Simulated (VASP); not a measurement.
# YSb (Fm-3m) in VASP: a series of runs, part 3 of 3

VASP 6.6.1.

**5. Relaxation of cell and atoms, PBEsol+U**

This run uses another cell than the first one, of 29.65 Å³/atom, 1.037 times its volume.

Contents of INCAR:

```
PREC = Accurate
ENCUT = 600
EDIFF = 1E-6
ISMEAR = -1
SIGMA = 0.05
LREAL = False
LASPH = True
NELM = 150
ALGO = Normal
ISIF = 3
LWAVE = False
LCHARG = False
LMAXMIX = 4
LDAU = True
LDAUTYPE = 2
LDAUL = 2 -1
LDAUU = 2 0
LDAUJ = 0 0
LDAUPRINT = 1
GGA = PS
IBRION = 2
NSW = 100
EDIFFG = -0.002
```

Contents of KPOINTS:

```
Automatic mesh
0
Gamma
  10 10 10
```

Contents of POSCAR:

```
YSb
1.0
    0.0000000000      3.0950000000      3.0950000000
    3.0950000000      0.0000000000      3.0950000000
    3.0950000000      3.0950000000      0.0000000000
Y Sb
1 1
Direct
    0.5000000000      0.5000000000      0.5000000000
    0.0000000000      0.0000000000      0.0000000000
```

Potentials or basis: VASP PAW PBE potentials, release 64 (Y_sv, Sb).

Launch:

```
$ cat potpaw_PBE.64/Y_sv/POTCAR potpaw_PBE.64/Sb/POTCAR > POTCAR
$ mpirun -np 1 vasp_std > vasp.out
```

OUTCAR:

```text
PREC = Accurate
   ENCUT = 600
   EDIFF = 1E-6
   ISMEAR = -1
   LREAL = False
   LASPH = True
   NELM = 150
   ISIF = 3
   GGA = PS
   IBRION = 2
   NSW = 100
   EDIFFG = -0.002

 ion  position               nearest neighbor table
   1  0.500  0.500  0.500-   2 3.10   2 3.10   2 3.10   2 3.10   2 3.10   2 3.10
   2  0.000  0.000  0.000-   1 3.10   1 3.10   1 3.10   1 3.10   1 3.10   1 3.10

  LATTYP: Found a face centered cubic cell.
 ALAT       =     6.1900000000

  Lattice vectors:

 A1 = (   0.0000000000,   3.0950000000,   3.0950000000)
 A2 = (   3.0950000000,   0.0000000000,   3.0950000000)
 A3 = (   3.0950000000,   3.0950000000,   0.0000000000)

Analysis of symmetry for initial positions (statically):
=====================================================================
 Subroutine PRICEL returns:
 Original cell was already a primitive cell.

 Routine SETGRP: Setting up the symmetry group for a
 face centered cubic supercell.

 Subroutine GETGRP returns: Found 48 space group operations
 (whereof 48 operations were pure point group operations)
 out of a pool of 48 trial point group operations.

The static configuration has the point symmetry O_h .

Analysis of symmetry for dynamics (positions and initial velocities):
=====================================================================
 Subroutine PRICEL returns:
 Original cell was already a primitive cell.

 Routine SETGRP: Setting up the symmetry group for a
 face centered cubic supercell.

 Subroutine GETGRP returns: Found 48 space group operations
 (whereof 48 operations were pure point group operations)
 out of a pool of 48 trial point group operations.
[... 246 lines left out ...]
  o =  0.0455  v =  0.0000  0.0000  0.0000  0.0000  0.0000  0.0010  0.9549 -0.0000  0.2970  0.0000      0.0000  0.0000  0.0000  0.0000  0.0000  0.0000  0.0000  0.0000  0.0000  0.0000
  o =  0.0455  v =  0.0000  0.0000  0.0000  0.0000  0.0000  0.0178 -0.2970 -0.0000  0.9547 -0.0000      0.0000  0.0000  0.0000  0.0000  0.0000  0.0000  0.0000  0.0000  0.0000  0.0000
  o =  0.0455  v =  0.0178 -0.2970 -0.0000  0.9547 -0.0000  0.0000  0.0000  0.0000  0.0000  0.0000      0.0000  0.0000  0.0000  0.0000  0.0000  0.0000  0.0000  0.0000  0.0000  0.0000
  o =  0.0455  v =  0.0000  0.0000  0.0000  0.0000  0.0000  0.9998  0.0044 -0.0000 -0.0172 -0.0000      0.0000  0.0000  0.0000  0.0000  0.0000  0.0000  0.0000  0.0000  0.0000  0.0000
  o =  0.0455  v =  0.9998  0.0044 -0.0000 -0.0172 -0.0000  0.0000  0.0000  0.0000  0.0000  0.0000      0.0000  0.0000  0.0000  0.0000  0.0000  0.0000  0.0000  0.0000  0.0000  0.0000
  o =  0.1453  v = -0.0000  0.0000 -0.0044  0.0000 -1.0000  0.0000  0.0000  0.0000  0.0000  0.0000      0.0000  0.0000  0.0000  0.0000  0.0000  0.0000  0.0000  0.0000  0.0000  0.0000
  o =  0.1453  v =  0.0000  0.0000  0.0000  0.0000  0.0000 -0.0000  0.0000 -0.0044  0.0000 -1.0000      0.0000  0.0000  0.0000  0.0000  0.0000  0.0000  0.0000  0.0000  0.0000  0.0000
  o =  0.1453  v =  0.0000  0.0000  0.0000  0.0000  0.0000  0.0000  0.0000  1.0000  0.0000 -0.0044      0.0000  0.0000  0.0000  0.0000  0.0000  0.0000  0.0000  0.0000  0.0000  0.0000
  o =  0.1453  v =  0.0000  0.0000  1.0000  0.0000 -0.0044  0.0000  0.0000  0.0000  0.0000  0.0000      0.0000  0.0000  0.0000  0.0000  0.0000  0.0000  0.0000  0.0000  0.0000  0.0000

--------------------------------------- Ionic step        3  -------------------------------------------

 number of electron      15.9999999 magnetization

 Free energy of the ion-electron system (eV)
  ---------------------------------------------------
  ext. energy  EPLUGINS =         0.00000000
  ---------------------------------------------------
  free energy    TOTEN  =       -12.96409697 eV

  energy without entropy =      -12.96084653  energy(sigma->0) =      -12.96247175

 E-fermi :   5.2257     XC(G=0):  -9.7718

 val. band max:        5.1899230461   @ k =   0.1000   0.0000   0.0000
 cond. band min:       5.2279345563   @ k =   0.3000   0.3000   0.0000
 fundamental gap:      0.0380115102
 Fermi energy:         5.2257215958

 k-point     1 :       0.0000    0.0000    0.0000
  band No.  band energies     occupation
      1     -38.1713      2.00000
      2     -18.1247      2.00000
      3     -18.1247      2.00000
      4     -18.1247      2.00000
      5      -4.7987      2.00000
      6       5.7784      0.00003
      7       5.7784      0.00003
      8       5.7784      0.00003
      9       6.4305      0.00000
     10       6.4305      0.00000
     11       6.4305      0.00000
     12       6.9975      0.00000
[... 331 lines left out ...]
 k-point    24 :       0.4000    0.3000    0.0000
  band No.  band energies     occupation
      1     -38.1661      2.00000
      2     -18.1882      2.00000
      3     -18.1505      2.00000
      4     -18.1480      2.00000
      5      -3.7071      2.00000
      6       2.0222      2.00000
      7       3.8276      2.00000
      8       4.2157      2.00000
      9       5.5094      0.00684
     10       7.8701      0.00000
     11       8.6314      0.00000
     12       9.0595      0.00000

 [... further k-points ...]

------------------------ aborting loop because EDIFF is reached ----------------------------------------

  FORCE on cell =-STRESS in cart. coord.  units (eV):
  Direction    XX          YY          ZZ          XY          YZ          ZX
  --------------------------------------------------------------------------------------
  -------------------------------------------------------------------------------------
  Total        0.0011873      0.0011873      0.0011873      0.0000000      0.0000000      0.0000000
  in kB        0.0319128      0.0319128      0.0319128      0.0000000      0.0000000      0.0000000
  external PRESSURE =       0.0319128 kB  Pullay stress =       0.0000000 kB
[... 17 lines left out ...]
  FREE ENERGIE OF THE ION-ELECTRON SYSTEM (eV)
  ---------------------------------------------------
  free  energy   TOTEN  =       -12.9640969655 eV

  energy  without entropy=      -12.9608465257  energy(sigma->0) =      -12.96247175

 reached required accuracy - stopping structural energy minimisation
```

OSZICAR:

```text
N       E                     dE             d eps       ncg     rms          rms(c)
DAV:   1     0.590809036765E+02    0.59081E+02   -0.77986E+03  1128   0.129E+03
DAV:   2    -0.920563399848E+01   -0.68287E+02   -0.64341E+02  1340   0.246E+02
DAV:   3    -0.138750851189E+02   -0.46695E+01   -0.46176E+01  2056   0.475E+01
[... 24 lines left out ...]
DAV:   3    -0.129640340548E+02    0.35362E-03   -0.17467E-03  1800   0.259E-01    0.135E-01
DAV:   4    -0.129640790488E+02   -0.44994E-04   -0.11754E-04  1360   0.101E-01    0.539E-02
DAV:   5    -0.129640920358E+02   -0.12987E-04   -0.79988E-05  2192   0.448E-02    0.878E-03
DAV:   6    -0.129640954308E+02   -0.33950E-05   -0.58537E-06  1620   0.153E-02    0.630E-03
DAV:   7    -0.129640965690E+02   -0.11382E-05   -0.86737E-07  1172   0.558E-03    0.264E-03
DAV:   8    -0.129640969655E+02   -0.39644E-06   -0.31340E-07   684   0.462E-03
   3 F= -.12964097E+02 E0= -.12962472E+02  d E =-.323871E-03
```

It took 4.5 min on 1 thread of AMD EPYC 7R13, shared host; peak memory 0.22 GiB.

What came out:

```yaml
Free_energy: -12.9641 eV
Relaxed_volume: 29.80 Å³/atom
Relaxed_cell: a = 4.385 Å, b = 4.385 Å, c = 4.385 Å, α = 60.00°, β = 60.00°, γ = 60.00°
Space_group_after_relaxing_to_0.05_Å: Fm-3m (No. 225)
Energy_gained_by_relaxing: 0.2 meV/atom
Ionic_steps: 3
Pressure_after_relaxing: 0.0 GPa
Band_gap_on_the_k_mesh: zero (band 8 reaches 5.78 eV, above the bottom of band 9 at 4.80 eV)
```

The path:
| step | energy change (eV) | largest force (eV/Å) | pressure (GPa) | volume (Å³) |
| --- | --- | --- | --- | --- |
| 1 | 0.0000 | 0.0000 | 0.34 | 59.29 |
| 2 | -0.0002 | 0.0000 | -0.23 | 59.84 |
| 3 | -0.0003 | 0.0000 | 0.00 | 59.61 |

Final structure:
```
Y Sb
1.0
     0.00000    3.10041    3.10041
     3.10041    0.00000    3.10041
     3.10041    3.10041    0.00000
Y Sb
1 1
Direct
  0.50000 0.50000 0.50000
  0.00000 0.00000 0.00000
```

Levels at points of the mesh, in eV from the Fermi level:
```tsv
k point	band 4	band 5	band 6	band 7	band 8	band 9	band 10	band 11	band 12
(0.00, 0.00, 0.00)	-23.35	-10.02	0.55	0.55	0.55	1.20	1.20	1.20	1.77
(0.50, 0.00, 0.00)	-23.35	-8.55	-4.40	-1.82	-1.82	3.05	3.11	3.11	3.24
(0.50, 0.50, 0.00)	-23.38	-8.80	-3.13	-0.95	-0.95	-0.43	2.52	2.63	3.82
```

Eigenvalues of the final occupation matrices:
| site | spin | trace | eigenvalues |
| --- | --- | --- | --- |
| site 1 d | 1 | 0.43 | 0.05 0.05 0.05 0.15 0.15 |
| site 1 d | 2 | 0.43 | 0.05 0.05 0.05 0.15 0.15 |

Caveat: the PAW data sets were made with another functional, which shifts forces and pressure a little; spin-orbit coupling is left out, which moves the levels of the heavy elements; U without spin polarisation on a metal has little footing; the U is typed as a test and isn't derived for this compound. Zero-point motion and thermal expansion aren't in these numbers.

**6. Summary**

| task | level | U | cell | cutoff (eV) | gap on the mesh (eV) | pressure (GPa) | relaxed volume (Å³/atom) |
| --- | --- | --- | --- | --- | --- | --- | --- |
| single point | PBEsol | - | a = 4.325 Å, angles 60.0°, 2 atoms | 520 | none | 0.1 | - |
| single point | PBEsol+U | Y d U = 2.0 eV | a = 4.389 Å, angles 60.0°, 2 atoms | 520 | none | -0.2 | - |
| relaxation of cell and atoms | PBEsol | - | relaxed from a = 4.377 Å, angles 60.0°, 2 atoms | 600 | none | 0.0 | 28.63 |
| relaxation of cell and atoms | PBEsol+U | Y d U = 2.0 eV | relaxed from a = 4.377 Å, angles 60.0°, 2 atoms | 600 | none | 0.0 | 29.80 |

Alike in all rows: potentials or basis VASP PAW PBE potentials, release 64 (Y_sv, Sb); no spin polarisation; k mesh 10 × 10 × 10; smearing fermi-dirac 0.05 eV.

Caveats: the PAW data sets were made with another functional, which shifts forces and pressure a little; spin-orbit coupling is left out, which moves the levels of the heavy elements; U without spin polarisation on a metal has little footing (some runs); the U is typed as a test and isn't derived for this compound (some runs).

Absolute energies hang on the potentials; compare differences alone.
